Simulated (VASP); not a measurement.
# NaTl (Fd-3m) in VASP: further runs

The runs below take NaTl through single point, with r2SCAN.

Program: VASP 6.6.1. These are calculated values, not measurements. Logs are shortened: lines on timing, memory, paths and dates and some standing lists are left out, and cuts for length are marked.

## Step 1: The cell of the first run

It takes space group Fd-3m (No. 227, cubic). The conventional cell has a = 7.642 Å, b = 7.642 Å, c = 7.642 Å, α = 90.00°, β = 90.00°, γ = 90.00°. Within 4.4 Å of Na (site symmetry -43m) lie 4 Na at 3.31 Å and 10 Tl at 3.31 to 3.82 Å. Tl (site symmetry -43m) has 10 Na at 3.31 to 3.82 Å and 4 Tl at 3.31 Å within 4.4 Å.

## Step 2: Single point, r2SCAN (equal strain along all axes, cell held: +2.0 %)

The input, POSCAR:

```
NaTl
1.0
    0.0000000000      3.8209692769      3.8209692769
    3.8209692769      0.0000000000      3.8209692769
    3.8209692769      3.8209692769      0.0000000000
Na Tl
2 2
Direct
    0.5000000000      0.5000000000      0.5000000000
    0.7500000000      0.7500000000      0.7500000000
    0.0000000000      0.0000000000      0.0000000000
    0.2500000000      0.2500000000      0.2500000000
```

The input, INCAR.step1:

```
SYSTEM = NaTl
PREC = Accurate
ENCUT = 520
ISMEAR = 0
SIGMA = 0.1
LREAL = .FALSE.
LASPH = .TRUE.
NELM = 60
NBANDS = 28
GGA = PE
ALGO = Normal
EDIFF = 1E-4
LWAVE = .TRUE.
LCHARG = .FALSE.
```

The input, INCAR.step2:

```
SYSTEM = NaTl
PREC = Accurate
ENCUT = 520
EDIFF = 1E-7
ISMEAR = 0
SIGMA = 0.1
LREAL = .FALSE.
LASPH = .TRUE.
NELM = 60
ALGO = Normal
ISIF = 2
LWAVE = .FALSE.
LCHARG = .TRUE.
METAGGA = R2SCAN
LMIXTAU = .TRUE.
LELF = .TRUE.
LVHAR = .TRUE.
NBANDS = 28
ISTART = 1
```

The input, KPOINTS:

```
regular mesh
0
G
  12 12 12
  0 0 0
```

Potentials or basis: VASP PAW PBE potentials, release 64 (Na_pv, Tl_d).

Launch:

```
$ cat potpaw_PBE.64/Na_pv/POTCAR potpaw_PBE.64/Tl_d/POTCAR > POTCAR
$ cp INCAR.step1 INCAR
$ mpirun -np 1 vasp_std > vasp.out
$ cp INCAR.step2 INCAR
$ mpirun -np 1 vasp_std > vasp.out
```

OUTCAR:

```text
SYSTEM = NaTl
   PREC = Accurate
   ENCUT = 520
   EDIFF = 1E-7
   ISMEAR = 0
   LREAL = .FALSE.
   LASPH = .TRUE.
   NELM = 60
   ISIF = 2
   METAGGA = R2SCAN
   ISTART = 1

 ion  position               nearest neighbor table
   1  0.500  0.500  0.500-   4 3.31   4 3.31   4 3.31   4 3.31
   2  0.750  0.750  0.750-   3 3.31   3 3.31   3 3.31   3 3.31
   3  0.000  0.000  0.000-   2 3.31   4 3.31   2 3.31   2 3.31   2 3.31   4 3.31   4 3.31   4 3.31

   4  0.250  0.250  0.250-   1 3.31   3 3.31   3 3.31   3 3.31   3 3.31   1 3.31   1 3.31   1 3.31

  LATTYP: Found a face centered cubic cell.
 ALAT       =     7.6419385538

  Lattice vectors:

 A1 = (   0.0000000000,   3.8209692769,   3.8209692769)
 A2 = (   3.8209692769,   0.0000000000,   3.8209692769)
 A3 = (   3.8209692769,   3.8209692769,   0.0000000000)

Analysis of symmetry for initial positions (statically):
=====================================================================
 Subroutine PRICEL returns:
 Original cell was already a primitive cell.

 Routine SETGRP: Setting up the symmetry group for a
 face centered cubic supercell.

 Subroutine GETGRP returns: Found 48 space group operations
 (whereof 24 operations were pure point group operations)
 out of a pool of 48 trial point group operations.

The static configuration has the point symmetry T_d .
 The point group associated with its full space group is O_h .

Analysis of symmetry for dynamics (positions and initial velocities):
=====================================================================
 Subroutine PRICEL returns:
 Original cell was already a primitive cell.

 Routine SETGRP: Setting up the symmetry group for a
 face centered cubic supercell.

 Subroutine GETGRP returns: Found 48 space group operations
 (whereof 24 operations were pure point group operations)
 out of a pool of 48 trial point group operations.

The dynamic configuration has the point symmetry T_d .
 The point group associated with its full space group is O_h .

 Subroutine INISYM returns: Found 48 space group operations
 (whereof 24 operations are pure point group operations),
 and found     1 'primitive' translations

----------------------------------------------------------------------------------------

                                     Primitive cell

  volume of cell :     111.5708

  direct lattice vectors                    reciprocal lattice vectors
     0.000000000  3.820969277  3.820969277    -0.130856849  0.130856849  0.130856849
     3.820969277  0.000000000  3.820969277     0.130856849 -0.130856849  0.130856849
     3.820969277  3.820969277  0.000000000     0.130856849  0.130856849 -0.130856849

  length of vectors
     5.403666573  5.403666573  5.403666573     0.226650711  0.226650711  0.226650711

  position of ions in fractional coordinates (direct lattice)
     0.500000000  0.500000000  0.500000000
     0.750000000  0.750000000  0.750000000
     0.000000000  0.000000000  0.000000000
     0.250000000  0.250000000  0.250000000

  ion indices of the primitive-cell ions
   primitive index   ion index
                 1           1
                 2           2
                 3           3
                 4           4

----------------------------------------------------------------------------------------

 KPOINTS: regular mesh

Automatic generation of k-mesh.
 Grid dimensions read from file:
 generate k-points for:   12   12   12

 Generating k-lattice:

  Cartesian coordinates                     Fractional coordinates (reciprocal lattice)
    -0.010904737  0.010904737  0.010904737     0.083333333  0.000000000  0.000000000
     0.010904737 -0.010904737  0.010904737     0.000000000  0.083333333  0.000000000
     0.010904737  0.010904737 -0.010904737     0.000000000  0.000000000  0.083333333

  Length of vectors
     0.018887559  0.018887559  0.018887559

  Shift w.r.t. Gamma in fractional coordinates (k-lattice)
     0.000000000  0.000000000  0.000000000

 Subroutine IBZKPT returns following result:
 ===========================================

 Found     72 irreducible k-points:

 Following reciprocal coordinates:
            Coordinates               Weight
  0.000000  0.000000  0.000000      1.000000
  0.083333  0.000000  0.000000      8.000000
  0.166667  0.000000  0.000000      8.000000
  0.250000  0.000000  0.000000      8.000000
  0.333333  0.000000  0.000000      8.000000
  0.416667  0.000000  0.000000      8.000000
[... 16 lines left out ...]
  0.500000  0.166667  0.000000     24.000000
 -0.416667  0.166667  0.000000     24.000000
 [... further k-points ...]
   k-points           NKPTS =     72   k-points in BZ     NKDIM =     72   number of bands    NBANDS=     28
   number of dos      NEDOS =    301   number of ions     NIONS =      4
   total plane-waves  NPLWV =  64000
   dimension x,y,z NGX =    40 NGY =   40 NGZ =   40
   dimension x,y,z NGXF=    80 NGYF=   80 NGZF=   80
   ions per type =               2   2
   NGX,Y,Z   is equivalent  to a cutoff of  12.31, 12.31, 12.31 a.u.
   NGXF,Y,Z  is equivalent  to a cutoff of  24.61, 24.61, 24.61 a.u.
 SYSTEM =  NaTl
   PREC   = accura    normal or accurate (medium, high low for compatibility)
   ISTART =      1    job   : 0-new  1-cont  2-samecut
   ICHARG =      0    charge: 1-file 2-atom 10-const
   ISPIN  =      1    spin polarized calculation?
   LNONCOLLINEAR =      F non collinear calculations
   LSORBIT =      F    spin-orbit coupling
   LASPH  =      T    aspherical Exc in radial PAW
   ENCUT  =  520.0 eV  38.22 Ry    6.18 a.u.  10.05 10.05 10.05*2*pi/ulx,y,z
   NELM   =     60;   NELMIN=  2; NELMDL=  0     # of ELM steps
   EDIFF  = 0.1E-06   stopping-criterion for ELM
   LREAL  =      F    real-space projection
   EDIFFG = 0.1E-05   stopping-criterion for IOM
   NSW    =      0    number of steps for IOM
   IBRION =     -1    ionic relax: 0-MD 1-quasi-New 2-CG
   NFREE  =      0    steps in history (QN), initial steepest desc. (CG)
   ISIF   =      2    stress and relaxation
   ISYM   =      2    0-nonsym 1-usesym 2-fastsym
   POTIM  = 0.5000    time-step for ionic-motion
   TEBEG  =    0.0;   TEEND  =   0.0 temperature during run
   PSTRESS=    0.0 pullay stress
   NELECT =      40.0000    total number of electrons
   NUPDOWN=      -1.0000    fix difference up-down
   EMIN   =  10.00;   EMAX   =-10.00  energy-range for DOS
   EFERMI =   0.00;   METHOD = LEGACY
   ISMEAR =     0;   SIGMA  =   0.10  broadening in eV -4-tet -1-fermi 0-gaus
   EFERMI_NEDOS =   21; number of points for ismear=-14 and -15
   IALGO  =     38    algorithm
   IMIX   =      4    mixing-type and parameters
     AMIX     =   0.40;   BMIX     =  1.00
     AMIX_MAG =   1.60;   BMIX_MAG =  1.00
  volume/ion in A,a.u.               =      27.89       188.23
  Fermi-wavevector in a.u.,A,eV,Ry     =   1.162995  2.197742 18.402669  1.352558
  Thomas-Fermi vector in A             =   2.299550
   LORBIT       =      0    0 simple, 1 ext, 2 COOP (PROOUT), +10 PAW based schemes
   METAGGA = R2SCAN    functional components
   LHFCALC =     F    Hartree Fock is set to
   AEXX    =    0.0000 exact exchange contribution
   IVDW    =     0    specifies the selected vdW correction
   LEPSILON=     F    determine dielectric tensor
   LRPA    =     F    only Hartree local field effects (RPA)
 non-spin polarized calculation
 Gauss-broadening in eV      SIGMA  =   0.10
  energy-cutoff  :      520.00
  volume of cell :      111.57
 maximum number of plane-waves:      3028
   NGX = 21   NGY = 21   NGZ = 21

 number of electron      39.9999983 magnetization

 Free energy of the ion-electron system (eV)
  ---------------------------------------------------
  ext. energy  EPLUGINS =         0.00000000
  ---------------------------------------------------
  free energy    TOTEN  =      -114.11983182 eV

  energy without entropy =     -114.11336815  energy(sigma->0) =     -114.11659998

 E-fermi :   4.1200     XC(G=0):  -9.3858

 val. band max:        4.1150733917   @ k =   0.5000   0.0833   0.0000
 cond. band min:       4.1689997445   @ k =  -0.4167   0.4167   0.0000
 fundamental gap:      0.0539263529
 Fermi energy:         4.1200390154

 k-point     1 :       0.0000    0.0000    0.0000
  band No.  band energies     occupation
      1     -22.2261      2.00000
      2     -22.2257      2.00000
      3     -22.2257      2.00000
      4     -22.1975      2.00000
      5     -22.1972      2.00000
      6     -22.1972      2.00000
[... 20 lines left out ...]
     27       9.2117      0.00000
     28       9.2119      0.00000

 k-point     2 :       0.0833    0.0000    0.0000
  band No.  band energies     occupation
      1     -22.2263      2.00000
      2     -22.2260      2.00000
      3     -22.2258      2.00000
      4     -22.1974      2.00000
      5     -22.1971      2.00000
      6     -22.1969      2.00000
[... 20 lines left out ...]
     27       8.9255      0.00000
     28       9.1366      0.00000

 k-point     3 :       0.1667    0.0000    0.0000
  band No.  band energies     occupation
      1     -22.2270      2.00000
      2     -22.2267      2.00000
      3     -22.2258      2.00000
      4     -22.1975      2.00000
      5     -22.1966      2.00000
      6     -22.1963      2.00000
[... 20 lines left out ...]
     27       8.6471      0.00000
     28       9.1873      0.00000

 k-point     4 :       0.2500    0.0000    0.0000
  band No.  band energies     occupation
      1     -22.2278      2.00000
      2     -22.2275      2.00000
      3     -22.2258      2.00000
      4     -22.1977      2.00000
      5     -22.1957      2.00000
      6     -22.1954      2.00000
[... 578 lines left out ...]
     27      10.2999      0.00000
     28      11.5086      0.00000

 k-point    23 :       0.5000    0.1667    0.0000
  band No.  band energies     occupation
      1     -22.2316      2.00000
      2     -22.2303      2.00000
      3     -22.2217      2.00000
      4     -22.2020      2.00000
      5     -22.1933      2.00000
      6     -22.1920      2.00000
[... 20 lines left out ...]
     27      10.6170      0.00000
     28      11.0522      0.00000

 k-point    24 :      -0.4167    0.1667    0.0000
  band No.  band energies     occupation
      1     -22.2319      2.00000
      2     -22.2300      2.00000
      3     -22.2218      2.00000
      4     -22.2019      2.00000
      5     -22.1935      2.00000
      6     -22.1918      2.00000
[... 20 lines left out ...]
     27       9.9598      0.00000
     28      11.7632      0.00000

 [... further k-points ...]
[... 5 lines left out ...]
  --------------------------------------------------------------------------------------
  -------------------------------------------------------------------------------------
  Total       -0.9353516     -0.9353516     -0.9353516      0.0000000      0.0000000      0.0000000
  in kB      -13.4318193    -13.4318193    -13.4318193      0.0000000      0.0000000      0.0000000
  external PRESSURE =     -13.4318193 kB  Pullay stress =       0.0000000 kB

 VOLUME and BASIS-vectors are now :
 -----------------------------------------------------------------------------
  energy-cutoff  :      520.00
  volume of cell :      111.57
      direct lattice vectors                 reciprocal lattice vectors
     0.000000000  3.820969277  3.820969277    -0.130856849  0.130856849  0.130856849
     3.820969277  0.000000000  3.820969277     0.130856849 -0.130856849  0.130856849
     3.820969277  3.820969277  0.000000000     0.130856849  0.130856849 -0.130856849

 POSITION                                       TOTAL-FORCE (eV/Angst)
 -----------------------------------------------------------------------------------
      3.82097      3.82097      3.82097        -0.000000     -0.000000     -0.000000
      5.73145      5.73145      5.73145         0.000000      0.000000      0.000000
      0.00000      0.00000      0.00000         0.000000     -0.000000     -0.000000
      1.91048      1.91048      1.91048        -0.000000     -0.000000     -0.000000
 -----------------------------------------------------------------------------------
    total drift:                               -0.000000      0.000000      0.000000

  FREE ENERGIE OF THE ION-ELECTRON SYSTEM (eV)
  ---------------------------------------------------
  free  energy   TOTEN  =      -114.1198318161 eV

  energy  without entropy=     -114.1133681537  energy(sigma->0) =     -114.11659998
```

Run time: 18 min. Hardware: 1 thread of Oxide Virtual Turin-like, shared host; peak memory 0.35 GiB.

What came out:

```
Free energy            : -114.1198 eV
Pressure               : -1.3 GPa
Band gap on the k mesh : zero (bands 20 and 21 overlap by 1.18 eV)
```

Levels at points of the mesh, in eV from the Fermi level:
| k point | band 17 | band 18 | band 19 | band 20 | band 21 | band 22 | band 23 | band 24 |
| --- | --- | --- | --- | --- | --- | --- | --- | --- |
| (0.00, 0.00, 0.00) | -9.09 | -3.12 | 0.77 | 0.77 | 0.77 | 1.66 | 1.66 | 1.66 |
| (0.50, 0.00, 0.00) | -7.85 | -5.79 | -1.29 | -0.41 | -0.41 | 2.33 | 2.33 | 3.56 |
| (0.50, 0.50, 0.00) | -6.79 | -6.79 | -1.63 | -1.63 | -0.04 | -0.04 | 6.05 | 6.05 |

Caveat: the cell differs from its parent crystal (equal strain along all axes, cell held: +2.0 %); the PAW data sets were made with another functional, which shifts forces and pressure a little; spin-orbit coupling is left out, which moves the levels of the heavy elements.

## Step 3: Single point, r2SCAN (equal strain along all axes, cell held: +3.0 %)

The input, POSCAR:

```
NaTl
1.0
    0.0000000000      3.8584297600      3.8584297600
    3.8584297600      0.0000000000      3.8584297600
    3.8584297600      3.8584297600      0.0000000000
Na Tl
2 2
Direct
    0.5000000000      0.5000000000      0.5000000000
    0.7500000000      0.7500000000      0.7500000000
    0.0000000000      0.0000000000      0.0000000000
    0.2500000000      0.2500000000      0.2500000000
```

The input, INCAR.step1:

```
ALGO = Normal ; EDIFF = 1E-4
ENCUT = 520 ; GGA = PE
ISMEAR = 0 ; LASPH = T
LCHARG = F ; LREAL = F
LWAVE = T ; NBANDS = 28
NELM = 100 ; PREC = Accurate
SIGMA = 0.1
```

The input, INCAR.step2:

```
ALGO = Normal ; EDIFF = 1E-7
ENCUT = 520 ; ISIF = 2
ISMEAR = 0 ; ISTART = 1
LASPH = T ; LCHARG = T
LELF = T ; LMIXTAU = T
LREAL = F ; LVHAR = T
LWAVE = F ; METAGGA = R2SCAN
NBANDS = 28 ; NELM = 100
PREC = Accurate ; SIGMA = 0.1
```

The input, KPOINTS:

```
k-points
0
Gamma
  12 12 12
```

Potentials or basis: VASP PAW PBE potentials, release 64 (Na_pv, Tl_d).

Launch:

```
$ cat potpaw_PBE.64/Na_pv/POTCAR potpaw_PBE.64/Tl_d/POTCAR > POTCAR
$ cp INCAR.step1 INCAR
$ mpirun -np 1 vasp_std > vasp.out
$ cp INCAR.step2 INCAR
$ mpirun -np 1 vasp_std > vasp.out
```

Wall time 20 min (1 thread of Oxide Virtual Turin-like, shared host); peak memory 0.38 GiB.

Results (log left out):

```
Free energy            : -114.0877 eV
Pressure               : -1.8 GPa
Band gap on the k mesh : zero (bands 20 and 21 overlap by 1.14 eV)
```

Levels at points of the mesh, in eV from the Fermi level:
```tsv
k point	band 17	band 18	band 19	band 20	band 21	band 22	band 23	band 24
(0.00, 0.00, 0.00)	-8.94	-3.24	0.77	0.77	0.77	1.65	1.65	1.65
(0.50, 0.00, 0.00)	-7.76	-5.74	-1.32	-0.37	-0.37	2.29	2.29	3.48
(0.50, 0.50, 0.00)	-6.73	-6.73	-1.57	-1.57	-0.06	-0.06	5.91	5.91
```

Caveat: the cell differs from its parent crystal (equal strain along all axes, cell held: +3.0 %); the PAW data sets were made with another functional, which shifts forces and pressure a little; spin-orbit coupling is left out, which moves the levels of the heavy elements.

The gap in the log of VASP goes by the Fermi energy; the results here count the filled bands.